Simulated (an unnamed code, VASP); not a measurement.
**AlClO (AlClO monolayer (from Pmmn)): VASP beside the unnamed code**

One calculation is typed for both programs; each brings its own data sets. How far apart do they land? Of the first pair: The structure shown is the start of the unnamed-code relaxation below; VASP solves that cell, so the two are compared at the walk's first step.

Program: the unnamed code. Level of theory: plane waves, with VASP 6.6.1 beside it; PBEsol. Results are calculated unless marked as measured.

## Step 1: The structure

The cell holds 6 atoms: 2 Al, 2 Cl and 2 O. Cell: a = 3.620 Å, b = 3.610 Å, c = 33.004 Å, α = 90.0°, β = 90.0°, γ = 90.0°. Vacuum lies along c. The height across the vacuum is the one that the program set for its solve, not the one typed.

## Step 2: unnamed code: relaxation, PBEsol

The unnamed code runs on its default PAW (the set named soft_2) files.

The two programs are compared at the cell with which this relaxation starts, whose forces are those of its first step.

input.yaml

```yaml
crystal:
  lattice:
    - [3.62, 0.0, 0.0]
    - [0.0, 3.61, 0.0]
    - [0.0, 0.0, 28.602]
  atoms:
    - { symbol: Al, position: [0.0, 0.0, 0.5187714] }
    - { symbol: Al, position: [0.5, 0.5, 0.4812286] }
    - { symbol: Cl, position: [1.0, 0.5, 0.5804489] }
    - { symbol: Cl, position: [0.5, 0.0, 0.4195511] }
    - { symbol: O, position: [0.5, 0.0, 0.5160898] }
    - { symbol: O, position: [0.0, 0.5, 0.4839102] }
  periodic: [true, true, false]
basis:
  ecutwfc: 420
  xc_grid: 2
hamiltonian:
  xc: pbesol
kpoints:
  mp_grid: { grid: [9, 9, 1] }
scf:
  occupations: { method: fermi_dirac, width: 0.02 }
  max_iter: 60
relax:
  f_tol: 0.005
  max_steps: 60
  cell: {}
output:
  forces: true
checkpoint:
  write: "../cell.run"
  compress: false
  write_wavefunctions: false
  write_every: 100000
```

Command:

```
dft run input.yaml --threads 4 --pin off --max-ram 10362MiB --backend cpu --events-out ev --progress --plain --runs-dir out
```

Numbers of over 12 decimals in the logs are rounded to 6 here.

Output:

```text
Warning: crystal.periodic: the lattice vector that does not repeat stood 0.000° off the slab's normal, 28.602 Å along it as the deck builds it. The run solves the slab on a vector along the normal, 33.004 Å long, with every atom where it was (on the deck's vector they left 24.00 Å outside them, and the widest stretch free of ions among them is 1.76 Å). A fractional position that the run reports is one of the run's ce [...]
crystal.periodic: the lattice vector that does not repeat stood 0.000° off the slab's normal, 28.602 Å along it as the deck builds it. The run solves the slab on a vector along the normal, 33.004 Å long, with every atom where it was (on the deck's vector they left 24.00 Å outside them, and the widest stretch free of ions among them is 1.76 Å). A fractional position that the run reports is one of the run's cell, which [...]
Engine: dft, aarch64-unknown-linux-gnu
Pseudopotentials: kind: paw
Pseudopotential: Al, paw, valence charge 3, recommended cutoff 420 eV (normal), Al.paw
Pseudopotential: Cl, paw, valence charge 7, recommended cutoff 420 eV (normal), Cl.paw
Pseudopotential: O, paw, valence charge 6, recommended cutoff 420 eV (normal), O.paw
Functional definition: PBEsol
  exchange = pbesol_x
  correlation = pbesol_c
Crystal: 6 atoms, lattice volume = 431.303 Å³
Basis set: ecut = 420 eV, 8395 PW (Γ), exchange–correlation on 50×50×450 points (8 copies of the dense FFT grid, shifted against one another)
Bands: 22, of which v1, the nominal top of the filled ones, is band 16 counted from 1 (15 counted from 0)
Symmetry: 8 space group operations
Space group: Pmmn (ITA 59), of the structure as read, at distance tolerance 7.6e-5 Å
k-points: 25 of 81
Non-local potential: Al, projectors of the file, l = 0: 2, l = 1: 2, l = 2: 1
Non-local potential: Cl, projectors of the file, l = 0: 2, l = 1: 2, l = 2: 2
Non-local potential: O, projectors of the file, l = 0: 2, l = 1: 2, l = 2: 1
PAW form: soft (Blöchl's): semilocal exchange-correlation on the pseudo side does not see the compensation charge
PAW frozen core: Al, regenerated for the run's functional, and the local potential with it (the file was generated under x = pbe(κ = 0.804, μ = 0.219515), c = pbe(β = 0.066725))
PAW frozen core: Cl, regenerated for the run's functional, and the local potential with it (the file was generated under x = pbe(κ = 0.804, μ = 0.219515), c = pbe(β = 0.066725))
PAW frozen core: O, regenerated for the run's functional, and the local potential with it (the file was generated under x = pbe(κ = 0.804, μ = 0.219515), c = pbe(β = 0.066725))
[...]
Basis set: ecut = 420 eV, 7265 PW (Γ), exchange–correlation on 50×48×450 points (8 copies of the dense FFT grid, shifted against one another)
Initial wavefunctions: pseudopotential atomic-orbital guess (no wavefunctions were taken with the density)
iter 1 solved again at ethr=4.84e-7 eV; its pass at ethr=3.10e-3 eV (dr2=1.55e-4 eV) is discarded
SCF iter   1: F=—  HF=-4301.692067 eV  |F-HF|=—  |Δ(HF+E_count)|=         —  Δρ=1.94e-4  dr2=1.77e-5  ethr=4.84e-7  ⟨swp⟩=6.2  Hψ=8201  notcnv=0
preconditioner: auto → Resta (q_TF=auto, 1.808 Å⁻¹)  ε∞=1.6  [insulator: Δε(μ)=5.885 eV  Ē_g=14.251 eV  σ=0.020 eV  W_gap=1.00  n_scr=28 (ndim 8)  ℏωp=10.8 eV  f_vac=0.746  D(μ)=0.00/eV (n_scr^D=0)  ε∞_Penn≈1.6  vacuum switching on, ρ_ref=1.5e-2 e/Å³]
SCF iter   2: F=—  HF=-4301.692142 eV  |F-HF|=—  |Δ(HF+E_count)|=   7.44e-5  Δρ=9.23e-5  dr2=5.38e-6  ethr=5.55e-8  ⟨swp⟩=2.6  Hψ=1113  notcnv=0
SCF iter   3: F=—  HF=-4301.692185 eV  |F-HF|=—  |Δ(HF+E_count)|=   4.35e-5  Δρ=3.67e-5  dr2=1.85e-6  ethr=1.68e-8  ⟨swp⟩=3.0  Hψ=1304  notcnv=0
SCF iter   4: F=—  HF=-4301.692069 eV  |F-HF|=—  |Δ(HF+E_count)|=   1.16e-4  Δρ=3.32e-6  dr2=2.82e-8  ethr=5.78e-9  ⟨swp⟩=2.9  Hψ=1190  notcnv=0  defer=1
SCF iter   5: F=—  HF=-4301.692069 eV  |F-HF|=—  |Δ(HF+E_count)|=   1.38e-7  Δρ=1.44e-6  dr2=3.18e-9  ethr=8.82e-11  ⟨swp⟩=3.6  Hψ=1319  notcnv=0  defer=1
SCF iter   6: F=—  HF=-4301.692069 eV  |F-HF|=—  |Δ(HF+E_count)|=   5.48e-8  Δρ=3.74e-7  dr2=1.55e-10  ethr=9.93e-12  ⟨swp⟩=2.7  Hψ=1071  notcnv=0  defer=1
SCF iter   7: F=-4301.692069 eV  HF=-4301.692069 eV  |F-HF|=9.28e-11  |Δ(HF+E_count)|=   2.05e-9  Δρ=9.60e-8  dr2=1.35e-11  ethr=1.00e-12  ⟨swp⟩=9.6  Hψ=3778  notcnv=0
SCF 9 converged in 7 iterations: F = -4301.692069 eV  dr2 = 1.35e-11
relax step   9: F+E_penalty+E_count = -4301.69206919 eV  Δ(F+E_penalty+E_count) = +7.498e-3 eV  max|allowed force component| = 3.637e-4 eV/Å  Δτ_max = 0.0000 Å  P = -0.135 N/m  Ω = 377.274 Å³  fix = [c, alpha, beta]  reactions: c -0.000 N/m  stress off target by 1.98e-1 N/m on what of the cell is left free  SCF on the basis re-selected at this cell (its energy is not comparable with the rows above)  (7 SCF iters)
[...]
relax step  10: F+E_penalty+E_count = -4301.69236895 eV  Δ(F+E_penalty+E_count) = -2.998e-4 eV  max|allowed force component| = 1.004e-3 eV/Å  Δτ_max = 0.0011 Å  P = -0.004 N/m  Ω = 376.805 Å³  energy of the carried Pulay correction = +2.144e-4 eV  fix = [c, alpha, beta]  reactions: c -0.000 N/m  (5 SCF iters, dr2 threshold 4.60e-8 eV, accepted)
[...]
relax step  11: F+E_penalty+E_count = -4301.69212619 eV  Δ(F+E_penalty+E_count) = +2.428e-4 eV  max|allowed force component| = 1.047e-3 eV/Å  Δτ_max = 0.0000 Å  P = -0.007 N/m  Ω = 376.805 Å³  fix = [c, alpha, beta]  reactions: c -0.000 N/m  stress off target by 8.86e-3 N/m on what of the cell is left free  SCF on the basis re-selected at this cell (its energy is not comparable with the rows above)  (5 SCF iters)
basis re-selected at this cell: Δ(F+E_penalty+E_count) = +2.428e-4 eV, ΔP = -0.003 N/m vs the last step (what re-selecting the basis moved, of the pressure what is left beyond the Pulay correction that the steps carried, after the strain that the cell walked since its last selection, with what the two solves' SCF thresholds leave and, on support functions, any second-order correction that the steps lacked; it is no m [...]
SCF converged after 5 iterations
Free energy (F): -4301.692126 eV
Harris-Foulkes:  -4301.692126 eV  (|F-HF|=9.73e-11)
Internal energy: -4301.692126 eV  (E = F + TS)
E sigma→0 (E₀):  -4301.692126 eV
Fermi energy:    -4.892779 eV
--- Per-component energies (eV) ---
  E_band       = -436.240639
  E_kinetic    = 731.719814
  E_local      = -51678.401723  (includes V_loc(G=0)·N_el)
  E_nonlocal   = 172.540955
  E_hartree    = 25452.807188
  E_xc         = -440.516795
  E_vxc        = -493.563906  (∫ρ·V_xc dr)
  E_paw        = -2498.522910  (= ΣΔE_a)
  E_vpaw       = -74.154926  (= ΣTr[D̂ρ^β])
  E_aug_tail   = 0.005167  (compensation charges beyond the density's cutoff)
  E_ewald      = 23958.410459
  E_core_change = 0.265718  (= ΣΔE_core)
  E_smearing   = -0.000000  (= −TS)
  E_closure    = 0.000000  (closes the sum)
  Σ components = -4301.692126   (vs F -4301.692126, Δ=0.00e0)
--- Forces (eV/Å), atoms counted from 1 ---
  atom   1  Al     0.00000000     0.00000000    -0.00089890
  atom   2  Al     0.00000000     0.00000000     0.00089890
  atom   3  Cl     0.00000000     0.00000000    -0.00096440
  atom   4  Cl     0.00000000     0.00000000     0.00096440
  atom   5  O      0.00000000     0.00000000     0.00104667
  atom   6  O      0.00000000     0.00000000    -0.00104667
  max |Σ_I F_I| component: 4.04e-28 eV/Å
--- 2D stress c σ (N/m, compression-positive) ---
       -0.005479       0.000000      -0.000000
        0.000000      -0.008856      -0.000000
       -0.000000      -0.000000      -0.000000
  P = ½ c Tr σ = -0.0072 N/m
--- Relaxed structure (9 steps of the walk, 9 accepted, 2 SCFs on fresh bases) ---
  F+E_penalty+E_count = -4301.69212619 eV   max|allowed force component| = 1.047e-3 eV/Å   (the final SCF, on the basis selected at the relaxed cell)
  cell:  # Å, volume = 376.8046 Å³
    - [3.637410, 0, 0]
    - [0, 3.138754, 0]
    - [0, 0, 33.003998]
  atoms:
    - { symbol: Al, position: [-4.390814641038144e-18, 0, 0.458255] }
    - { symbol: Al, position: [0.500000, 0.5, 0.408368] }
    - { symbol: Cl, position: [1.000000, 0.5, 0.509068] }
    - { symbol: Cl, position: [0.500000, 0, 0.357554] }
    - { symbol: O, position: [0.500000, 0, 0.445052] }
    - { symbol: O, position: [-1.114735045703283e-18, 0.5, 0.421570] }
```

It took 39 s on 4 threads of Arm Neoverse V1, shared host; peak memory 0.77 GiB.

The column dr2 measures how far the density is from self-consistency, as an energy; F and HF (Harris–Foulkes) agree once it is small.

## Step 3: VASP: single point, PBEsol, start cell, pair 1

The same cell, functional, mesh and smearing now go to VASP, with its own data sets.

Lines of VASP's logs that name or quote its potential files are left out.

INCAR

```
SYSTEM = AlClO
PREC = Accurate
ENCUT = 520
EDIFF = 1E-06
NELM = 120
ISMEAR = -1
SIGMA = 0.02
LREAL = .FALSE.
ALGO = Normal
GGA = PS
NBANDS = 22
LORBIT = 11
LWAVE = .FALSE.
LCHARG = .FALSE.
ISIF = 2
LDIPOL = .TRUE.
IDIPOL = 3
DIPOL = 0.5 0.5 0.433
LVHAR = .TRUE.
LASPH = .TRUE.
GGA_COMPAT = .FALSE.
EFERMI = MIDGAP
NELMDL = -8
KPAR = 2
```

POSCAR

```
AlClO
1.0
    3.6200000000      0.0000000000      0.0000000000
    0.0000000000      3.6100000000      0.0000000000
    0.0000000000      0.0000000000     33.0039980000
Al Cl O
2 2 2
Direct
    0.0000000000      0.0000000000      0.4495788662
    0.5000000000      0.5000000000      0.4170434140
    0.0000000000      0.5000000000      0.5030299359
    0.5000000000      0.0000000000      0.3635923442
    0.5000000000      0.0000000000      0.4472549053
    0.0000000000      0.5000000000      0.4193673748
```

KPOINTS

```
Automatic mesh
0
Gamma
9 9 1
0 0 0
```

PAW data sets: Al, Cl and O (PBE family, release 64).

Command:

```
mpirun -np 2 vasp_std
```

Output:

```text
[banner, memory and clock lines left out]
running    2 mpi-ranks, on    1 nodes
 distrk:  each k-point on    1 cores,    2 groups
 distr:  one band on    1 cores,    1 groups

 POSCAR found type information on POSCAR AlClO
 POSCAR found :  3 types and       6 ions
|                                                                             |
|               ----> ADVICE to this user running VASP <----                  |
|                                                                             |
|     You enforced a specific xc type in the INCAR file but a different       |
|     [... a line on the potential file left out ...]
|     I HOPE YOU KNOW WHAT YOU ARE DOING!                                     |
|                                                                             |

 LDA part: xc-table for (Slater+PW92), standard interpolation
 POSCAR, INCAR and KPOINTS ok, starting setup
 FFT: planning ... GRIDC
 FFT: planning ... GRID_SOFT
 FFT: planning ... GRID
 WAVECAR not read
 entering main loop
       N       E                     dE             d eps       ncg     rms          rms(c)
DAV:   1     0.310763156739E+03    0.31076E+03   -0.11086E+04  1188   0.105E+03
DAV:   2     0.230179126347E+02   -0.28775E+03   -0.27524E+03  1744   0.228E+02
DAV:   3    -0.364339612973E+02   -0.59452E+02   -0.58985E+02  1352   0.123E+02
DAV:   4    -0.383698629223E+02   -0.19359E+01   -0.19307E+01  1364   0.273E+01
DAV:   5    -0.384106278437E+02   -0.40765E-01   -0.40751E-01  1436   0.379E+00
DAV:   6    -0.384117689337E+02   -0.11411E-02   -0.11410E-02  1382   0.666E-01
DAV:   7    -0.384118224137E+02   -0.53480E-04   -0.53479E-04  1486   0.130E-01
DAV:   8    -0.384118242283E+02   -0.18145E-05   -0.18144E-05  1306   0.234E-02    0.114E+01
DAV:   9    -0.353088258369E+02    0.31030E+01   -0.12106E+01  1280   0.224E+01    0.495E+00
DAV:  10    -0.352465353754E+02    0.62290E-01   -0.39311E-01  1250   0.423E+00    0.323E+00
DAV:  11    -0.352106902560E+02    0.35845E-01   -0.85793E-02  1346   0.223E+00    0.126E+00
DAV:  12    -0.352065667659E+02    0.41235E-02   -0.10994E-02  1372   0.838E-01    0.264E-01
DAV:  13    -0.352069099544E+02   -0.34319E-03   -0.26115E-03  1378   0.308E-01    0.155E-01
DAV:  14    -0.352069533914E+02   -0.43437E-04   -0.44075E-04  1408   0.170E-01    0.433E-02
DAV:  15    -0.352069855901E+02   -0.32199E-04   -0.63142E-05  1346   0.475E-02    0.156E-02
DAV:  16    -0.352070327579E+02   -0.47168E-04   -0.13041E-05  1266   0.196E-02    0.128E-02
DAV:  17    -0.352070589232E+02   -0.26165E-04   -0.80629E-06  1304   0.199E-02    0.320E-03
DAV:  18    -0.352071006552E+02   -0.41732E-04   -0.31921E-06  1058   0.873E-03    0.491E-03
DAV:  19    -0.352071240436E+02   -0.23388E-04   -0.57670E-07   926   0.320E-03    0.220E-03
DAV:  20    -0.352071676638E+02   -0.43620E-04   -0.36572E-06  1032   0.600E-03    0.926E-04
DAV:  21    -0.352071764896E+02   -0.88259E-05   -0.15750E-07   958   0.185E-03    0.367E-04
DAV:  22    -0.352071822660E+02   -0.57764E-05   -0.63832E-08   916   0.119E-03    0.310E-04
DAV:  23    -0.352071860828E+02   -0.38168E-05   -0.47707E-08   898   0.894E-04    0.260E-04
DAV:  24    -0.352071868767E+02   -0.79394E-06   -0.21019E-08   934   0.542E-04
   1 F= -.35207187E+02 E0= -.35207187E+02  d E =0.000000E+00
```

Hardware: 2 MPI ranks of Intel Xeon Platinum 8488C (Sapphire Rapids), shared host.

(Part 1 of 2 ends here.)

[Lines on the potential files, build, host, timing and source positions are cut from VASP's logs without a mark.]

[Logs are printed without paths, hosts, clocks, repeated set-up lines and the standing remarks that a program may print on its own settings, such as how far it seeks lower states.]

[Hosts, paths, dates, database ids (printed as entryN), source tags and the programs' standing remarks are cut or masked in the printed files.]

[VASP runs that did not converge can be left out without a line of their own.]
